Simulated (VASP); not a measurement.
# HfZn2 (Fd-3m) in VASP: notebook

The runs below take HfZn2 through single point, relaxation of volume and atoms at fixed shape, with r2SCAN.

Program: VASP 6.6.1. These are calculated values, not measurements. Logs are shortened: lines on timing, memory, paths and dates and some standing lists are left out, and cuts for length are marked.

## Step 1: The cell of the first run

The structure is cubic, space group Fd-3m (No. 227). The conventional cell has a = 7.282 Å, b = 7.282 Å, c = 7.282 Å, α = 90.00°, β = 90.00°, γ = 90.00°. Within 4.0 Å of Hf (site symmetry -43m) lie 12 Zn at 3.02 Å and 4 Hf at 3.15 Å. Within 3.4 Å of Zn (site symmetry -3m) lie 6 Zn at 2.57 Å and 6 Hf at 3.02 Å.

## Step 2: Single point, r2SCAN

File POSCAR:

```
HfZn2
1.0
    0.0000000000      3.6408316555      3.6408316555
    3.6408316555      0.0000000000      3.6408316555
    3.6408316555      3.6408316555      0.0000000000
Hf Zn
2 4
Direct
    0.0000000000      0.0000000000      0.0000000000
    0.2500000000      0.2500000000      0.2500000000
    0.6250000000      0.6250000000      0.6250000000
    0.1250000000      0.6250000000      0.6250000000
    0.6250000000      0.6250000000      0.1250000000
    0.6250000000      0.1250000000      0.6250000000
```

File INCAR.step1:

```
SYSTEM = HfZn2
PREC = Accurate
ENCUT = 520
ISMEAR = -1
SIGMA = 0.05
LREAL = .False.
LASPH = .True.
NELM = 80
NBANDS = 43
GGA = PE
ALGO = Normal
EDIFF = 1E-4
LWAVE = .True.
LCHARG = .False.
```

File INCAR.step2:

```
SYSTEM = HfZn2
PREC = Accurate
ENCUT = 520
EDIFF = 1E-6
ISMEAR = -1
SIGMA = 0.05
LREAL = .False.
LASPH = .True.
NELM = 80
ALGO = Normal
ISIF = 2
LWAVE = .False.
LCHARG = .False.
METAGGA = R2SCAN
LMIXTAU = .True.
NBANDS = 43
ISTART = 1
```

File KPOINTS:

```
Automatic mesh
0
Gamma
  5 5 5
  0 0 0
```

Potentials or basis: VASP PAW PBE potentials, release 64 (Hf_pv, Zn).

Launch:

```sh
> cat potpaw_PBE.64/Hf_pv/POTCAR potpaw_PBE.64/Zn/POTCAR > POTCAR
> cp INCAR.step1 INCAR
> mpirun -np 1 vasp_std > vasp.out
> cp INCAR.step2 INCAR
> mpirun -np 1 vasp_std > vasp.out
```

OUTCAR:

```text
SYSTEM = HfZn2
   PREC = Accurate
   ENCUT = 520
   EDIFF = 1E-6
   ISMEAR = -1
   LREAL = .False.
   LASPH = .True.
   NELM = 80
   ISIF = 2
   METAGGA = R2SCAN
   ISTART = 1

 ion  position               nearest neighbor table
   1  0.000  0.000  0.000-   3 3.02   5 3.02   3 3.02   5 3.02   4 3.02   6 3.02   3 3.02   4 3.02
                             6 3.02   4 3.02   5 3.02   6 3.02   2 3.15   2 3.15   2 3.15   2 3.15
   2  0.250  0.250  0.250-   3 3.02   5 3.02   3 3.02   5 3.02   4 3.02   6 3.02   4 3.02   4 3.02
                             5 3.02   6 3.02   3 3.02   6 3.02   1 3.15   1 3.15   1 3.15   1 3.15
   3  0.625  0.625  0.625-   4 2.57   5 2.57   6 2.57   5 2.57   6 2.57   4 2.57   1 3.02   2 3.02
                             1 3.02   2 3.02   1 3.02   2 3.02
   4  0.125  0.625  0.625-   3 2.57   5 2.57   6 2.57   3 2.57   5 2.57   6 2.57   2 3.02   1 3.02
                             1 3.02   2 3.02   2 3.02   1 3.02
   5  0.625  0.625  0.125-   3 2.57   3 2.57   4 2.57   6 2.57   6 2.57   4 2.57   1 3.02   2 3.02
                             1 3.02   2 3.02   1 3.02   2 3.02
   6  0.625  0.125  0.625-   3 2.57   5 2.57   3 2.57   4 2.57   5 2.57   4 2.57   2 3.02   1 3.02
                             2 3.02   2 3.02   1 3.02   1 3.02

  LATTYP: Found a face centered cubic cell.
 ALAT       =     7.2816633110

  Lattice vectors:

 A1 = (   0.0000000000,   3.6408316555,   3.6408316555)
 A2 = (   3.6408316555,   0.0000000000,   3.6408316555)
 A3 = (   3.6408316555,   3.6408316555,   0.0000000000)

Analysis of symmetry for initial positions (statically):
=====================================================================
 Subroutine PRICEL returns:
 Original cell was already a primitive cell.

 Routine SETGRP: Setting up the symmetry group for a
 face centered cubic supercell.

 Subroutine GETGRP returns: Found 48 space group operations
 (whereof 24 operations were pure point group operations)
 out of a pool of 48 trial point group operations.

The static configuration has the point symmetry T_d .
 The point group associated with its full space group is O_h .

Analysis of symmetry for dynamics (positions and initial velocities):
=====================================================================
 Subroutine PRICEL returns:
 Original cell was already a primitive cell.

 Routine SETGRP: Setting up the symmetry group for a
 face centered cubic supercell.

 Subroutine GETGRP returns: Found 48 space group operations
 (whereof 24 operations were pure point group operations)
 out of a pool of 48 trial point group operations.

The dynamic configuration has the point symmetry T_d .
 The point group associated with its full space group is O_h .

 Subroutine INISYM returns: Found 48 space group operations
 (whereof 24 operations are pure point group operations),
 and found     1 'primitive' translations

----------------------------------------------------------------------------------------

                                     Primitive cell

  volume of cell :      96.5232

  direct lattice vectors                    reciprocal lattice vectors
     0.000000000  3.640831655  3.640831655    -0.137331260  0.137331260  0.137331260
     3.640831655  0.000000000  3.640831655     0.137331260 -0.137331260  0.137331260
     3.640831655  3.640831655  0.000000000     0.137331260  0.137331260 -0.137331260

  length of vectors
     5.148913506  5.148913506  5.148913506     0.237864720  0.237864720  0.237864720

  position of ions in fractional coordinates (direct lattice)
     0.000000000  0.000000000  0.000000000
     0.250000000  0.250000000  0.250000000
     0.625000000  0.625000000  0.625000000
     0.125000000  0.625000000  0.625000000
     0.625000000  0.625000000  0.125000000
     0.625000000  0.125000000  0.625000000

  ion indices of the primitive-cell ions
   primitive index   ion index
                 1           1
                 2           2
                 3           3
                 4           4
                 5           5
                 6           6

----------------------------------------------------------------------------------------

 KPOINTS: Automatic mesh

Automatic generation of k-mesh.
 Grid dimensions read from file:
 generate k-points for:    5    5    5

 Generating k-lattice:

  Cartesian coordinates                     Fractional coordinates (reciprocal lattice)
    -0.027466252  0.027466252  0.027466252     0.200000000  0.000000000  0.000000000
     0.027466252 -0.027466252  0.027466252     0.000000000  0.200000000  0.000000000
     0.027466252  0.027466252 -0.027466252     0.000000000  0.000000000  0.200000000

  Length of vectors
     0.047572944  0.047572944  0.047572944

  Shift w.r.t. Gamma in fractional coordinates (k-lattice)
     0.000000000  0.000000000  0.000000000

 Subroutine IBZKPT returns following result:
 ===========================================

 Found     10 irreducible k-points:

 Following reciprocal coordinates:
            Coordinates               Weight
  0.000000  0.000000  0.000000      1.000000
  0.200000  0.000000  0.000000      8.000000
  0.400000  0.000000  0.000000      8.000000
  0.200000  0.200000  0.000000      6.000000
  0.400000  0.200000  0.000000     24.000000
 -0.400000  0.200000  0.000000     24.000000
 -0.200000  0.200000  0.000000     12.000000
  0.400000  0.400000  0.000000      6.000000
 -0.400000  0.400000  0.000000     12.000000
 -0.400000  0.400000  0.200000     24.000000
   k-points           NKPTS =     10   k-points in BZ     NKDIM =     10   number of bands    NBANDS=     43
   number of dos      NEDOS =    301   number of ions     NIONS =      6
   total plane-waves  NPLWV =  64000
   dimension x,y,z NGX =    40 NGY =   40 NGZ =   40
   dimension x,y,z NGXF=    80 NGYF=   80 NGZF=   80
   ions per type =               2   4
   NGX,Y,Z   is equivalent  to a cutoff of  12.92, 12.92, 12.92 a.u.
   NGXF,Y,Z  is equivalent  to a cutoff of  25.83, 25.83, 25.83 a.u.
 SYSTEM =  HfZn2
   PREC   = accura    normal or accurate (medium, high low for compatibility)
   ISTART =      1    job   : 0-new  1-cont  2-samecut
   ICHARG =      0    charge: 1-file 2-atom 10-const
   ISPIN  =      1    spin polarized calculation?
   LNONCOLLINEAR =      F non collinear calculations
   LSORBIT =      F    spin-orbit coupling
   LASPH  =      T    aspherical Exc in radial PAW
   ENCUT  =  520.0 eV  38.22 Ry    6.18 a.u.   9.57  9.57  9.57*2*pi/ulx,y,z
   NELM   =     80;   NELMIN=  2; NELMDL=  0     # of ELM steps
   EDIFF  = 0.1E-05   stopping-criterion for ELM
   LREAL  =      F    real-space projection
   EDIFFG = 0.1E-04   stopping-criterion for IOM
   NSW    =      0    number of steps for IOM
   IBRION =     -1    ionic relax: 0-MD 1-quasi-New 2-CG
   NFREE  =      0    steps in history (QN), initial steepest desc. (CG)
   ISIF   =      2    stress and relaxation
   ISYM   =      2    0-nonsym 1-usesym 2-fastsym
   POTIM  = 0.5000    time-step for ionic-motion
   TEBEG  =    0.0;   TEEND  =   0.0 temperature during run
   PSTRESS=    0.0 pullay stress
   NELECT =      68.0000    total number of electrons
   NUPDOWN=      -1.0000    fix difference up-down
   EMIN   =  10.00;   EMAX   =-10.00  energy-range for DOS
   EFERMI =   0.00;   METHOD = LEGACY
   ISMEAR =    -1;   SIGMA  =   0.05  broadening in eV -4-tet -1-fermi 0-gaus
   EFERMI_NEDOS =   21; number of points for ismear=-14 and -15
   IALGO  =     38    algorithm
   IMIX   =      4    mixing-type and parameters
     AMIX     =   0.40;   BMIX     =  1.00
     AMIX_MAG =   1.60;   BMIX_MAG =  1.00
  volume/ion in A,a.u.               =      16.09       108.56
  Fermi-wavevector in a.u.,A,eV,Ry     =   1.456690  2.752745 28.870834  2.121946
  Thomas-Fermi vector in A             =   2.573579
   LORBIT       =      0    0 simple, 1 ext, 2 COOP (PROOUT), +10 PAW based schemes
   METAGGA = R2SCAN    functional components
   LHFCALC =     F    Hartree Fock is set to
   AEXX    =    0.0000 exact exchange contribution
   IVDW    =     0    specifies the selected vdW correction
   LEPSILON=     F    determine dielectric tensor
   LRPA    =     F    only Hartree local field effects (RPA)
 non-spin polarized calculation
  energy-cutoff  :      520.00
  volume of cell :       96.52
 maximum number of plane-waves:      2637
 NGX is ok and might be reduce to    40
   NGX = 19   NGY = 19   NGZ = 19

 number of electron      68.0000021 magnetization

 Free energy of the ion-electron system (eV)
  ---------------------------------------------------
  ext. energy  EPLUGINS =         0.00000000
  ---------------------------------------------------
  free energy    TOTEN  =      -127.43013043 eV

  energy without entropy =     -127.37272653  energy(sigma->0) =     -127.40142848

 E-fermi :   3.8848     XC(G=0): -12.9983

 val. band max:        3.8787467338   @ k =  -0.4000   0.2000   0.0000
 cond. band min:       3.8869900584   @ k =   0.4000   0.2000   0.0000
 fundamental gap:      0.0082433246
 Fermi energy:         3.8848254182

 k-point     1 :       0.0000    0.0000    0.0000
  band No.  band energies     occupation
      1     -27.9168      2.00000
      2     -27.9167      2.00000
      3     -27.9167      2.00000
      4     -27.6828      2.00000
      5     -27.6828      2.00000
      6     -27.6828      2.00000
[... 35 lines left out ...]
     42       8.4222      0.00000
     43      10.8781      0.00000

 k-point     2 :       0.2000    0.0000    0.0000
  band No.  band energies     occupation
      1     -27.9261      2.00000
      2     -27.9261      2.00000
      3     -27.9154      2.00000
      4     -27.6868      2.00000
      5     -27.6734      2.00000
      6     -27.6734      2.00000
[... 35 lines left out ...]
     42       8.4289      0.00000
     43       9.5894      0.00000

 k-point     3 :       0.4000    0.0000    0.0000
  band No.  band energies     occupation
      1     -27.9398      2.00000
      2     -27.9398      2.00000
      3     -27.9149      2.00000
      4     -27.6913      2.00000
      5     -27.6596      2.00000
      6     -27.6596      2.00000
[... 35 lines left out ...]
     42       9.3106      0.00000
     43       9.3894      0.00000

 k-point     4 :       0.2000    0.2000    0.0000
  band No.  band energies     occupation
      1     -27.9367      2.00000
      2     -27.9367      2.00000
      3     -27.8951      2.00000
      4     -27.7074      2.00000
      5     -27.6630      2.00000
      6     -27.6630      2.00000
[... 35 lines left out ...]
     42       8.9744      0.00000
     43       9.1278      0.00000

 k-point     5 :       0.4000    0.2000    0.0000
  band No.  band energies     occupation
      1     -27.9556      2.00000
      2     -27.9502      2.00000
      3     -27.8768      2.00000
      4     -27.7277      2.00000
      5     -27.6495      2.00000
      6     -27.6455      2.00000
[... 35 lines left out ...]
     42       9.1099      0.00000
     43       9.6214      0.00000

 k-point     6 :      -0.4000    0.2000    0.0000
  band No.  band energies     occupation
      1     -27.9665      2.00000
      2     -27.9487      2.00000
      3     -27.8741      2.00000
      4     -27.7305      2.00000
      5     -27.6508      2.00000
      6     -27.6360      2.00000
[... 35 lines left out ...]
     42       9.3627      0.00000
     43      10.1225      0.00000

 k-point     7 :      -0.2000    0.2000    0.0000
  band No.  band energies     occupation
      1     -27.9530      2.00000
      2     -27.9342      2.00000
      3     -27.8948      2.00000
      4     -27.7086      2.00000
      5     -27.6651      2.00000
      6     -27.6483      2.00000
[... 35 lines left out ...]
     42       8.6653      0.00000
     43       8.9760      0.00000

 k-point     8 :       0.4000    0.4000    0.0000
  band No.  band energies     occupation
      1     -27.9643      2.00000
      2     -27.9643      2.00000
      3     -27.8389      2.00000
      4     -27.7682      2.00000
      5     -27.6357      2.00000
      6     -27.6357      2.00000
[... 35 lines left out ...]
     42       9.2399      0.00000
     43      10.5780      0.00000

 k-point     9 :      -0.4000    0.4000    0.0000
  band No.  band energies     occupation
      1     -27.9733      2.00000
      2     -27.9634      2.00000
      3     -27.8227      2.00000
      4     -27.7835      2.00000
      5     -27.6364      2.00000
      6     -27.6285      2.00000
[... 35 lines left out ...]
     42       9.2050      0.00000
     43      10.0480      0.00000

 k-point    10 :      -0.4000    0.4000    0.2000
  band No.  band energies     occupation
      1     -27.9708      2.00000
      2     -27.9607      2.00000
      3     -27.8402      2.00000
      4     -27.7648      2.00000
      5     -27.6397      2.00000
      6     -27.6311      2.00000
[... 35 lines left out ...]
     42       9.4404      0.00000
     43      10.2561      0.00000

------------------------ aborting loop because EDIFF is reached ----------------------------------------

  FORCE on cell =-STRESS in cart. coord.  units (eV):
  Direction    XX          YY          ZZ          XY          YZ          ZX
  --------------------------------------------------------------------------------------
  -------------------------------------------------------------------------------------
  Total       -0.0599247     -0.0599247     -0.0599247     -0.0000000      0.0000000     -0.0000000
  in kB       -0.9946828     -0.9946828     -0.9946828     -0.0000000      0.0000000     -0.0000000
  external PRESSURE =      -0.9946828 kB  Pullay stress =       0.0000000 kB

 VOLUME and BASIS-vectors are now :
 -----------------------------------------------------------------------------
  energy-cutoff  :      520.00
  volume of cell :       96.52
      direct lattice vectors                 reciprocal lattice vectors
     0.000000000  3.640831655  3.640831655    -0.137331260  0.137331260  0.137331260
     3.640831655  0.000000000  3.640831655     0.137331260 -0.137331260  0.137331260
     3.640831655  3.640831655  0.000000000     0.137331260  0.137331260 -0.137331260

 POSITION                                       TOTAL-FORCE (eV/Angst)
 -----------------------------------------------------------------------------------
      0.00000      0.00000      0.00000        -0.000000     -0.000000     -0.000000
      1.82042      1.82042      1.82042         0.000000      0.000000      0.000000
      4.55104      4.55104      4.55104         0.000000     -0.000000     -0.000000
      4.55104      2.73062      2.73062         0.000000     -0.000000     -0.000000
      2.73062      2.73062      4.55104         0.000000     -0.000000     -0.000000
      2.73062      4.55104      2.73062         0.000000     -0.000000     -0.000000
 -----------------------------------------------------------------------------------
    total drift:                                0.000000      0.000000      0.000000

  FREE ENERGIE OF THE ION-ELECTRON SYSTEM (eV)
  ---------------------------------------------------
  free  energy   TOTEN  =      -127.4301304331 eV

  energy  without entropy=     -127.3727265327  energy(sigma->0) =     -127.40142848
```

Wall time 1.8 min (1 thread of Intel Xeon 6975P-C (Granite Rapids), shared host); peak memory 0.26 GiB.

Results:

```
Free energy            : -127.4301 eV
Pressure               : -0.1 GPa
Band gap on the k mesh : zero (bands 34 and 35 overlap by 1.45 eV)
```

Caveat: the PAW data sets were made with another functional, which shifts forces and pressure a little; spin-orbit coupling is left out, which moves the levels of the heavy elements.

## Step 3: Relaxation of volume and atoms at fixed shape, r2SCAN

This run uses another cell than the first one, of 16.34 Å³/atom.

Edit POSCAR of step 2 so:

```diff
@@ -2,5 +2,5 @@
 1.0
-    0.0000000000      3.6408316555      3.6408316555
-    3.6408316555      0.0000000000      3.6408316555
-    3.6408316555      3.6408316555      0.0000000000
+    0.0000000000      3.6600000000      3.6600000000
+    3.6600000000      0.0000000000      3.6600000000
+    3.6600000000      3.6600000000      0.0000000000
 Hf Zn
```

File INCAR.step1:

```
SYSTEM = HfZn2
ALGO = Normal
EDIFF = 1E-4
ENCUT = 600
GGA = PE
ISMEAR = -1
LASPH = .TRUE.
LCHARG = .FALSE.
LREAL = .FALSE.
LWAVE = .TRUE.
NELM = 100
PREC = Accurate
SIGMA = 0.05
```

File INCAR.step2:

```
SYSTEM = HfZn2
ALGO = Normal
EDIFF = 1E-7
EDIFFG = -0.03
ENCUT = 600
IBRION = 2
ISIF = 8
ISMEAR = -1
ISTART = 1
LASPH = .TRUE.
LCHARG = .FALSE.
LMIXTAU = .TRUE.
LREAL = .FALSE.
LWAVE = .FALSE.
METAGGA = R2SCAN
NELM = 100
NSW = 80
PREC = Accurate
SIGMA = 0.05
```

File KPOINTS:

```
k-points
0
G
  5 5 5
  0 0 0
```

Potentials or basis: VASP PAW PBE potentials, release 64 (Hf_pv, Zn).

Launch:

```sh
> cat potpaw_PBE.64/Hf_pv/POTCAR potpaw_PBE.64/Zn/POTCAR > POTCAR
> cp INCAR.step1 INCAR
> mpirun -np 1 vasp_std > vasp.out
> cp INCAR.step2 INCAR
> mpirun -np 1 vasp_std > vasp.out
```

It took 5.6 min on 1 thread of Intel Xeon 6975P-C (Granite Rapids), shared host; peak memory 0.3 GiB.

Results (log left out):

| Quantity | Value |
| --- | --- |
| Free energy | -127.4341 eV |
| Relaxed volume | 16.06 Å³/atom |
| Relaxed cell | a = 5.146 Å, b = 5.146 Å, c = 5.146 Å, α = 60.00°, β = 60.00°, γ = 60.00° |
| Space group after relaxing (to 0.1 Å) | Fd-3m (No. 227) |
| Energy gained by relaxing | 1.8 meV/atom |
| Ionic steps | 3 |
| Pressure after relaxing | 0.1 GPa |
| Band gap on the k mesh | zero (bands 34 and 35 overlap by 1.45 eV) |

The path:
```csv
step,energy change (eV),largest force (eV/Å),pressure (GPa),volume (Å³)
1,0.0000,0.0000,-1.98,98.06
2,-0.0058,0.0000,1.60,95.22
3,-0.0111,0.0000,0.13,96.33
```

Final structure:
```
Hf Zn
1.0
     0.00000    3.63845    3.63845
     3.63845    0.00000    3.63845
     3.63845    3.63845    0.00000
Hf Zn
2 4
Cartesian
  0.0000 0.0000 0.0000
  1.8192 1.8192 1.8192
  4.5481 4.5481 4.5481
  4.5481 2.7288 2.7288
  2.7288 2.7288 4.5481
  2.7288 4.5481 2.7288
```

Levels at points of the mesh, in eV from the Fermi level:
```csv
k point,band 31,band 32,band 33,band 34,band 35,band 36,band 37,band 38,band 39,band 40
"(0.00, 0.00, 0.00)",-1.87,-1.87,-1.87,-1.04,-1.04,-1.04,2.82,4.33,4.33,4.33
```

Caveat: the PAW data sets were made with another functional, which shifts forces and pressure a little; spin-orbit coupling is left out, which moves the levels of the heavy elements.
